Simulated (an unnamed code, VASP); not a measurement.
This is a calculation of CdClO for VASP 6.6.1.

Contents of INCAR:

```
ALGO = Normal
EDIFF = 1E-7
ENCUT = 520
GGA = PE
ISIF = 2
ISMEAR = -1
LASPH = True
LCHARG = False
LREAL = False
LWAVE = False
NBANDS = 34
NELM = 80
PREC = Accurate
SIGMA = 0.05
```

Contents of KPOINTS:

```
k-points
0
Gamma
  8 8 3
```

The input POSCAR:

```
CdClO
1.0
    3.7339607603      0.0000000000      0.0000000000
   -1.8669803801      3.2337048752      0.0000000000
    0.0000000000      0.0000000000      9.3673519193
Cd Cl O
2 2 2
Direct
    0.6666666667      0.3333333333      0.0190610000
    0.3333333333      0.6666666667      0.5190610000
    0.6666666667      0.3333333333      0.3387190000
    0.3333333333      0.6666666667      0.8387190000
    0.0000000000      0.0000000000      0.0792210000
    0.0000000000      0.0000000000      0.5792210000
```

Potentials or basis: VASP PAW PBE potentials, release 64 (Cd, Cl, O).

The run is started by

```console
$ cat potpaw_PBE.64/Cd/POTCAR potpaw_PBE.64/Cl/POTCAR potpaw_PBE.64/O/POTCAR > POTCAR
$ mpirun -np 1 vasp_std > vasp.out
```

Task: Set up the same calculation for the unnamed code. Potentials there: unnamed-code PAW.

Result: As run (the cutoff follows the program's own potentials):

File input.yaml:

```yaml
crystal:
  lattice:
    - [3.7339607603, 0.0, 0.0]
    - [-1.8669803801, 3.2337048752, 0.0]
    - [0.0, 0.0, 9.3673519193]
  atoms:
    - { symbol: Cd, position: [0.6666666667, 0.3333333333, 0.019061] }
    - { symbol: Cd, position: [0.3333333333, 0.6666666667, 0.519061] }
    - { symbol: Cl, position: [0.6666666667, 0.3333333333, 0.338719] }
    - { symbol: Cl, position: [0.3333333333, 0.6666666667, 0.838719] }
    - { symbol: O, position: [0.0, 0.0, 0.079221] }
    - { symbol: O, position: [0.0, 0.0, 0.579221] }
hamiltonian:
  xc: pbe
  pseudopotentials: { kind: paw }
kpoints:
  mp_grid: { grid: [8, 8, 3] }
scf:
  occupations: { method: fermi_dirac, width: 0.05 }
output:
  forces: true
  stress: true
  eigenvalues: true
```

Potentials or basis: unnamed-code PAW.

Command:

```console
$ dft run input.yaml --threads 2 --pin off --max-ram 5120MiB --backend cpu --events-out ev --progress --plain --runs-dir out
```

Both were run:

|  | VASP | unnamed code | unnamed code less VASP |
| --- | --- | --- | --- |
| gap on the k mesh at the Fermi level (eV) | none | none | - |
| pressure (GPa) | 1.5 | 0.9 | -0.61 |
| largest component of the traceless stress (GPa) | 0.82 | 1.18 | +0.355 |
| rms of the force components (eV/Å) | 0.136 | 0.122 | -0.0147 |

Atom by atom the forces differ by 0.023 eV/Å (rms over components). A gap of «none» marks a metal or a gap that the smearing closes. With one functional, cell and mesh, what is left measures potentials, basis and numerics. The two sets of potentials don't hold the same shells in valence.

How long it took:

- unnamed code: 3.6 s of wall time on 2 threads of an Arm Neoverse V2, started by `dft run input.yaml --threads 2 --pin off --max-ram 5120MiB --backend cpu --events-out ev --progress --plain --runs-dir out`.

Each run was timed once on a shared host, so it is rough. A run may also have computed things that aren't shown. The unnamed code was a development build.
